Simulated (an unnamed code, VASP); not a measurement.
**CsMg3: VASP beside the unnamed code**

```
Cs Mg
1.0
     3.75260    0.00000    0.00000
     0.00000    4.90076    0.00000
     0.00000    0.00000    8.43452
Cs Mg
1 3
Direct
  0.50000 0.00000 0.13759
  0.50000 0.50000 0.74904
  0.00000 0.50000 0.44918
  0.00000 0.00000 0.66419
```

The cell comes from a database or a generator and needn't be the stable form of this composition.

Alike in both runs: task relaxation of cell and atoms; functional r2SCAN; k mesh 5 × 5 × 3; occupations fermi-dirac, width 0.05 eV; no spin polarisation.

```csv
,VASP,unnamed code
version,VASP 6.6.1,unnamed code
potentials or method,"VASP PAW PBE potentials, release 64 (Cs_sv, Mg)",unnamed-code PAW
plane-wave cutoff (eV),600,500
valence electrons in the cell,15,39
```

```tsv
	VASP	unnamed code	unnamed code less VASP
gap on the k mesh at the Fermi level, each at its own relaxed structure (eV)	none	none	-
relaxed volume (Å³/atom)	37.86	38.08	+0.220
relaxed cell length with the largest relative difference (Å)	8.480	8.516	+0.0360
energy change over the relaxation (meV/atom)	-13	-13	-0.1
```

A gap of «none» marks a metal or a gap that the smearing closes. The two sets of potentials don't hold the same shells in valence.

Caveats: the PAW data sets were made with another functional, which shifts forces and pressure a little (VASP); the plane-wave basis is chosen anew once the cell has moved, so the energies of steps on either side of that aren't comparable (unnamed code); the PAW data sets come from PBE, with cores solved anew for the run's functional, which leaves a small shift of forces and pressure (unnamed code). Spin-orbit coupling is left out, which matters for the levels of Cs.

Time and hardware:

|  | VASP | unnamed code |
| --- | --- | --- |
| wall time | not given | 59 s |
| run on | 1 core | 2 threads |
| processor | Intel Xeon 6975P-C (Granite Rapids) | Arm Neoverse V2 |
| launch command | `mpirun -np 1 vasp_std > vasp.out` | `dft run input.yaml --threads 2 --pin off --max-ram 5632MiB --backend cpu --events-out ev --progress --plain --runs-dir out` |

Each time is that of a single run on a host shared with other jobs, which can slow it. The unnamed code's time covers its whole relaxation, of 7 steps. The unnamed code was a development build. These times show the scale of the cost.
